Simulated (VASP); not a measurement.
# YSc (P-6m2) in VASP: single point with r2SCAN

Aim: the single point of YSc with r2SCAN.

All numbers are computed with VASP 6.6.1; they aren't measurements. Logs are shortened: lines on timing, memory, paths and dates and some standing lists are left out, and cuts for length are marked.

## (1) The cell of the first run

The structure is hexagonal, space group P-6m2 (No. 187). The conventional cell has a = 3.524 Å, b = 3.524 Å, c = 5.411 Å, α = 90.00°, β = 90.00°, γ = 120.00°. Y (site symmetry -6m2) has 6 Sc at 3.39 Å and 6 Y at 3.52 Å within 4.5 Å. Sc (site symmetry -6m2) has 6 Y at 3.39 Å and 6 Sc at 3.52 Å within 4.5 Å.

## (2) Single point, r2SCAN

POSCAR reads:

```
YSc
1.0
    3.5243911909     -0.0000000029      0.0000000000
   -1.7621955930      3.0522123057      0.0000000000
    0.0000000000      0.0000000000      5.4106029471
Y Sc
1 1
Direct
    0.0000000000      0.0000000000      0.0000000000
    0.3333333333      0.6666666667      0.5000000000
```

INCAR.step1 reads:

```
SYSTEM = YSc
ALGO = Normal ; EDIFF = 1E-4
ENCUT = 520 ; GGA = PE
ISMEAR = -1 ; LASPH = .True.
LCHARG = .False. ; LREAL = .False.
LWAVE = .True. ; NBANDS = 18
NELM = 80 ; PREC = Accurate
SIGMA = 0.05
```

INCAR.step2 reads:

```
SYSTEM = YSc
ALGO = Normal ; EDIFF = 1E-7
ENCUT = 520 ; ISIF = 2
ISMEAR = -1 ; ISTART = 1
LASPH = .True. ; LCHARG = .True.
LELF = .True. ; LMIXTAU = .True.
LREAL = .False. ; LVHAR = .True.
LWAVE = .False. ; METAGGA = R2SCAN
NBANDS = 18 ; NELM = 80
PREC = Accurate ; SIGMA = 0.05
```

KPOINTS reads:

```
k-points
0
Gamma
  15 15 9
  0 0 0
```

Potentials or basis: VASP PAW PBE potentials, release 64 (Y_sv, Sc_sv).

Launch:

```bash
$ cat potpaw_PBE.64/Y_sv/POTCAR potpaw_PBE.64/Sc_sv/POTCAR > POTCAR
$ cp INCAR.step1 INCAR
$ mpirun -np 1 vasp_std > vasp.out
$ cp INCAR.step2 INCAR
$ mpirun -np 1 vasp_std > vasp.out
```

OUTCAR:

```text
SYSTEM = YSc
   EDIFF = 1E-7
   ENCUT = 520
   ISIF = 2
   ISMEAR = -1
   ISTART = 1
   LASPH = .True.
   LREAL = .False.
   METAGGA = R2SCAN
   NELM = 80
   PREC = Accurate

 ion  position               nearest neighbor table
   1  0.000  0.000  0.000-   2 3.39   2 3.39   2 3.39   2 3.39   2 3.39   2 3.39
   2  0.333  0.667  0.500-   1 3.39   1 3.39   1 3.39   1 3.39   1 3.39   1 3.39

  LATTYP: Found a hexagonal cell.
 ALAT       =     3.5243911909
 C/A-ratio  =     1.5351879670

  Lattice vectors:

 A1 = (   3.5243911909,  -0.0000000029,   0.0000000000)
 A2 = (  -1.7621955930,   3.0522123057,   0.0000000000)
 A3 = (   0.0000000000,   0.0000000000,   5.4106029471)

Analysis of symmetry for initial positions (statically):
=====================================================================
 Subroutine PRICEL returns:
 Original cell was already a primitive cell.

 Routine SETGRP: Setting up the symmetry group for a
 hexagonal supercell.

 Subroutine GETGRP returns: Found 12 space group operations
 (whereof 12 operations were pure point group operations)
 out of a pool of 24 trial point group operations.

The static configuration has the point symmetry D_3h.

Analysis of symmetry for dynamics (positions and initial velocities):
=====================================================================
 Subroutine PRICEL returns:
 Original cell was already a primitive cell.

 Routine SETGRP: Setting up the symmetry group for a
 hexagonal supercell.

 Subroutine GETGRP returns: Found 12 space group operations
 (whereof 12 operations were pure point group operations)
 out of a pool of 24 trial point group operations.

The dynamic configuration has the point symmetry D_3h.

 Subroutine INISYM returns: Found 12 space group operations
 (whereof 12 operations are pure point group operations),
 and found     1 'primitive' translations

----------------------------------------------------------------------------------------

                                     Primitive cell

  volume of cell :      58.2029

  direct lattice vectors                    reciprocal lattice vectors
     3.524391191 -0.000000003  0.000000000     0.283736948  0.163815603  0.000000000
    -1.762195593  3.052212306  0.000000000     0.000000000  0.327631207  0.000000000
     0.000000000  0.000000000  5.410602947     0.000000000  0.000000000  0.184822285

  length of vectors
     3.524391191  3.524391191  5.410602947     0.327631207  0.327631207  0.184822285

  position of ions in fractional coordinates (direct lattice)
     0.000000000  0.000000000  0.000000000
     0.333333333  0.666666667  0.500000000

  ion indices of the primitive-cell ions
   primitive index   ion index
                 1           1
                 2           2

----------------------------------------------------------------------------------------

 KPOINTS: k-points

Automatic generation of k-mesh.
 Grid dimensions read from file:
 generate k-points for:   15   15    9

 Generating k-lattice:

  Cartesian coordinates                     Fractional coordinates (reciprocal lattice)
     0.018915797  0.010921040  0.000000000     0.066666667  0.000000000  0.000000000
     0.000000000  0.021842080  0.000000000     0.000000000  0.066666667  0.000000000
     0.000000000  0.000000000  0.020535809     0.000000000  0.000000000  0.111111111

  Length of vectors
     0.021842080  0.021842080  0.020535809

  Shift w.r.t. Gamma in fractional coordinates (k-lattice)
     0.000000000  0.000000000  0.000000000

 Subroutine IBZKPT returns following result:
 ===========================================

 Found    135 irreducible k-points:

 Following reciprocal coordinates:
            Coordinates               Weight
  0.000000  0.000000  0.000000      1.000000
  0.066667 -0.000000  0.000000      6.000000
  0.133333  0.000000  0.000000      6.000000
  0.200000 -0.000000  0.000000      6.000000
  0.266667  0.000000  0.000000      6.000000
  0.333333  0.000000  0.000000      6.000000
[... 16 lines left out ...]
  0.333333  0.200000  0.000000     12.000000
  0.400000  0.200000  0.000000      6.000000
 [... further k-points ...]
   k-points           NKPTS =    135   k-points in BZ     NKDIM =    135   number of bands    NBANDS=     18
   number of dos      NEDOS =    301   number of ions     NIONS =      2
   total plane-waves  NPLWV =  31360
   dimension x,y,z NGX =    28 NGY =   28 NGZ =   40
   dimension x,y,z NGXF=    56 NGYF=   56 NGZF=   80
   ions per type =               1   1
   NGX,Y,Z   is equivalent  to a cutoff of  13.21, 13.21, 12.29 a.u.
   NGXF,Y,Z  is equivalent  to a cutoff of  26.42, 26.42, 24.58 a.u.
 SYSTEM =  YSc
   PREC   = accura    normal or accurate (medium, high low for compatibility)
   ISTART =      1    job   : 0-new  1-cont  2-samecut
   ICHARG =      0    charge: 1-file 2-atom 10-const
   ISPIN  =      1    spin polarized calculation?
   LNONCOLLINEAR =      F non collinear calculations
   LSORBIT =      F    spin-orbit coupling
   LASPH  =      T    aspherical Exc in radial PAW
   ENCUT  =  520.0 eV  38.22 Ry    6.18 a.u.   6.55  6.55 10.06*2*pi/ulx,y,z
   NELM   =     80;   NELMIN=  2; NELMDL=  0     # of ELM steps
   EDIFF  = 0.1E-06   stopping-criterion for ELM
   LREAL  =      F    real-space projection
   EDIFFG = 0.1E-05   stopping-criterion for IOM
   NSW    =      0    number of steps for IOM
   IBRION =     -1    ionic relax: 0-MD 1-quasi-New 2-CG
   NFREE  =      0    steps in history (QN), initial steepest desc. (CG)
   ISIF   =      2    stress and relaxation
   ISYM   =      2    0-nonsym 1-usesym 2-fastsym
   POTIM  = 0.5000    time-step for ionic-motion
   TEBEG  =    0.0;   TEEND  =   0.0 temperature during run
   PSTRESS=    0.0 pullay stress
   NELECT =      22.0000    total number of electrons
   NUPDOWN=      -1.0000    fix difference up-down
   EMIN   =  10.00;   EMAX   =-10.00  energy-range for DOS
   EFERMI =   0.00;   METHOD = LEGACY
   ISMEAR =    -1;   SIGMA  =   0.05  broadening in eV -4-tet -1-fermi 0-gaus
   EFERMI_NEDOS =   21; number of points for ismear=-14 and -15
   IALGO  =     38    algorithm
   IMIX   =      4    mixing-type and parameters
     AMIX     =   0.40;   BMIX     =  1.00
     AMIX_MAG =   1.60;   BMIX_MAG =  1.00
  volume/ion in A,a.u.               =      29.10       196.39
  Fermi-wavevector in a.u.,A,eV,Ry     =   1.183680  2.236830 19.063092  1.401098
  Thomas-Fermi vector in A             =   2.319909
   LORBIT       =      0    0 simple, 1 ext, 2 COOP (PROOUT), +10 PAW based schemes
   METAGGA = R2SCAN    functional components
   LHFCALC =     F    Hartree Fock is set to
   AEXX    =    0.0000 exact exchange contribution
   IVDW    =     0    specifies the selected vdW correction
   LEPSILON=     F    determine dielectric tensor
   LRPA    =     F    only Hartree local field effects (RPA)
 non-spin polarized calculation
  energy-cutoff  :      520.00
  volume of cell :       58.20
 maximum number of plane-waves:      1598
 NGX is ok and might be reduce to    28
   NGX = 13   NGY = 13   NGZ = 21

 number of electron      22.0000002 magnetization

 Free energy of the ion-electron system (eV)
  ---------------------------------------------------
  ext. energy  EPLUGINS =         0.00000000
  ---------------------------------------------------
  free energy    TOTEN  =       -31.53258290 eV

  energy without entropy =      -31.50172267  energy(sigma->0) =      -31.51715278

 E-fermi :   3.2585     XC(G=0): -10.2504

 val. band max:        3.2486580589   @ k =   0.2667   0.0000   0.3333
 cond. band min:       3.2587165392   @ k =   0.4667  -0.0000   0.4444
 fundamental gap:      0.0100584802
 Fermi energy:         3.2584666068

 k-point     1 :       0.0000    0.0000    0.0000
  band No.  band energies     occupation
      1     -48.5805      2.00000
      2     -40.6558      2.00000
      3     -26.2596      2.00000
      4     -26.1351      2.00000
      5     -26.1351      2.00000
      6     -20.0314      2.00000
[... 10 lines left out ...]
     17       5.8307      0.00000
     18       5.8307      0.00000

 k-point     2 :       0.0667   -0.0000    0.0000
  band No.  band energies     occupation
      1     -48.5799      2.00000
      2     -40.6533      2.00000
      3     -26.2584      2.00000
      4     -26.1415      2.00000
      5     -26.1366      2.00000
      6     -20.0283      2.00000
[... 10 lines left out ...]
     17       5.8017      0.00000
     18       5.9224      0.00000

 k-point     3 :       0.1333    0.0000    0.0000
  band No.  band energies     occupation
      1     -48.5780      2.00000
      2     -40.6462      2.00000
      3     -26.2552      2.00000
      4     -26.1594      2.00000
      5     -26.1409      2.00000
      6     -20.0195      2.00000
[... 10 lines left out ...]
     17       5.8943      0.00000
     18       6.1959      0.00000

 k-point     4 :       0.2000   -0.0000    0.0000
  band No.  band energies     occupation
      1     -48.5752      2.00000
      2     -40.6357      2.00000
      3     -26.2503      2.00000
      4     -26.1858      2.00000
      5     -26.1473      2.00000
      6     -20.0065      2.00000
[... 10 lines left out ...]
     17       6.1377      0.00000
     18       6.6440      0.00000

 k-point     5 :       0.2667    0.0000    0.0000
  band No.  band energies     occupation
      1     -48.5720      2.00000
      2     -40.6237      2.00000
      3     -26.2448      2.00000
      4     -26.2158      2.00000
      5     -26.1545      2.00000
      6     -20.0397      2.00000
[... 10 lines left out ...]
     17       6.4726      0.00000
     18       7.2470      0.00000

 k-point     6 :       0.3333    0.0000    0.0000
  band No.  band energies     occupation
      1     -48.5690      2.00000
      2     -40.6121      2.00000
      3     -26.2445      2.00000
      4     -26.2395      2.00000
      5     -26.1615      2.00000
      6     -20.1440      2.00000
[... 10 lines left out ...]
     17       6.8877      0.00000
     18       7.9649      0.00000

 k-point     7 :       0.4000   -0.0000    0.0000
  band No.  band energies     occupation
      1     -48.5666      2.00000
      2     -40.6031      2.00000
      3     -26.2667      2.00000
      4     -26.2354      2.00000
      5     -26.1669      2.00000
      6     -20.2240      2.00000
[... 10 lines left out ...]
     17       7.3164      0.00000
     18       8.3712      0.00000

 k-point     8 :       0.4667   -0.0000    0.0000
  band No.  band energies     occupation
      1     -48.5653      2.00000
      2     -40.5981      2.00000
      3     -26.2789      2.00000
      4     -26.2332      2.00000
      5     -26.1698      2.00000
      6     -20.2674      2.00000
[... 10 lines left out ...]
     17       7.5724      0.00000
     18       8.3810      0.00000
[... 229 lines left out ...]
     17       7.1086      0.00000
     18       8.1049      0.00000

 k-point    20 :       0.4000    0.1333    0.0000
  band No.  band energies     occupation
      1     -48.5647      2.00000
      2     -40.5957      2.00000
      3     -26.2713      2.00000
      4     -26.2321      2.00000
      5     -26.1849      2.00000
      6     -20.2394      2.00000
[... 10 lines left out ...]
     17       7.3717      0.00000
     18       8.0942      0.00000

 k-point    21 :       0.2000    0.2000    0.0000
  band No.  band energies     occupation
      1     -48.5682      2.00000
      2     -40.6093      2.00000
      3     -26.2383      2.00000
      4     -26.2382      2.00000
      5     -26.1764      2.00000
      6     -20.1202      2.00000
[... 10 lines left out ...]
     17       6.5958      0.00000
     18       8.0639      0.00000

 k-point    22 :       0.2667    0.2000    0.0000
  band No.  band energies     occupation
      1     -48.5660      2.00000
      2     -40.6008      2.00000
      3     -26.2518      2.00000
      4     -26.2344      2.00000
      5     -26.1891      2.00000
      6     -20.1688      2.00000
[... 10 lines left out ...]
     17       6.8561      0.00000
     18       7.9786      0.00000

 k-point    23 :       0.3333    0.2000    0.0000
  band No.  band energies     occupation
      1     -48.5645      2.00000
      2     -40.5950      2.00000
      3     -26.2604      2.00000
      4     -26.2318      2.00000
      5     -26.1983      2.00000
      6     -20.1991      2.00000
[... 10 lines left out ...]
     17       7.1460      0.00000
     18       7.9324      0.00000

 k-point    24 :       0.4000    0.2000    0.0000
  band No.  band energies     occupation
      1     -48.5639      2.00000
      2     -40.5929      2.00000
      3     -26.2632      2.00000
      4     -26.2308      2.00000
      5     -26.2017      2.00000
      6     -20.2093      2.00000
[... 10 lines left out ...]
     17       7.2711      0.00000
     18       7.9170      0.00000

 [... further k-points ...]

------------------------ aborting loop because EDIFF is reached ----------------------------------------

  FORCE on cell =-STRESS in cart. coord.  units (eV):
  Direction    XX          YY          ZZ          XY          YZ          ZX
  --------------------------------------------------------------------------------------
  -------------------------------------------------------------------------------------
  Total       -0.0248240     -0.0248240      0.1469366      0.0000000      0.0000000      0.0000000
  in kB       -0.6833423     -0.6833423      4.0447921      0.0000000      0.0000000      0.0000000
  external PRESSURE =       0.8927025 kB  Pullay stress =       0.0000000 kB

 VOLUME and BASIS-vectors are now :
 -----------------------------------------------------------------------------
  energy-cutoff  :      520.00
  volume of cell :       58.20
      direct lattice vectors                 reciprocal lattice vectors
     3.524391191 -0.000000003  0.000000000     0.283736948  0.163815603  0.000000000
    -1.762195593  3.052212306  0.000000000     0.000000000  0.327631207  0.000000000
     0.000000000  0.000000000  5.410602947     0.000000000  0.000000000  0.184822285

 POSITION                                       TOTAL-FORCE (eV/Angst)
 -----------------------------------------------------------------------------------
      0.00000      0.00000      0.00000         0.000000     -0.000000      0.000000
      0.00000      2.03481      2.70530        -0.000000      0.000000      0.000000
 -----------------------------------------------------------------------------------
    total drift:                                0.000000     -0.000000     -0.000000

  FREE ENERGIE OF THE ION-ELECTRON SYSTEM (eV)
  ---------------------------------------------------
  free  energy   TOTEN  =       -31.5325828961 eV

  energy  without entropy=      -31.5017226674  energy(sigma->0) =      -31.51715278
```

Run time: 7.5 min. Hardware: 1 thread of AMD EPYC 7R13 (Zen 3), shared host; peak memory 0.29 GiB.

What came out:

```
Free energy            : -31.5326 eV
Pressure               : 0.1 GPa
Band gap on the k mesh : zero (bands 11 and 12 overlap by 1.49 eV)
```

Caveat: the PAW data sets were made with another functional, which shifts forces and pressure a little.
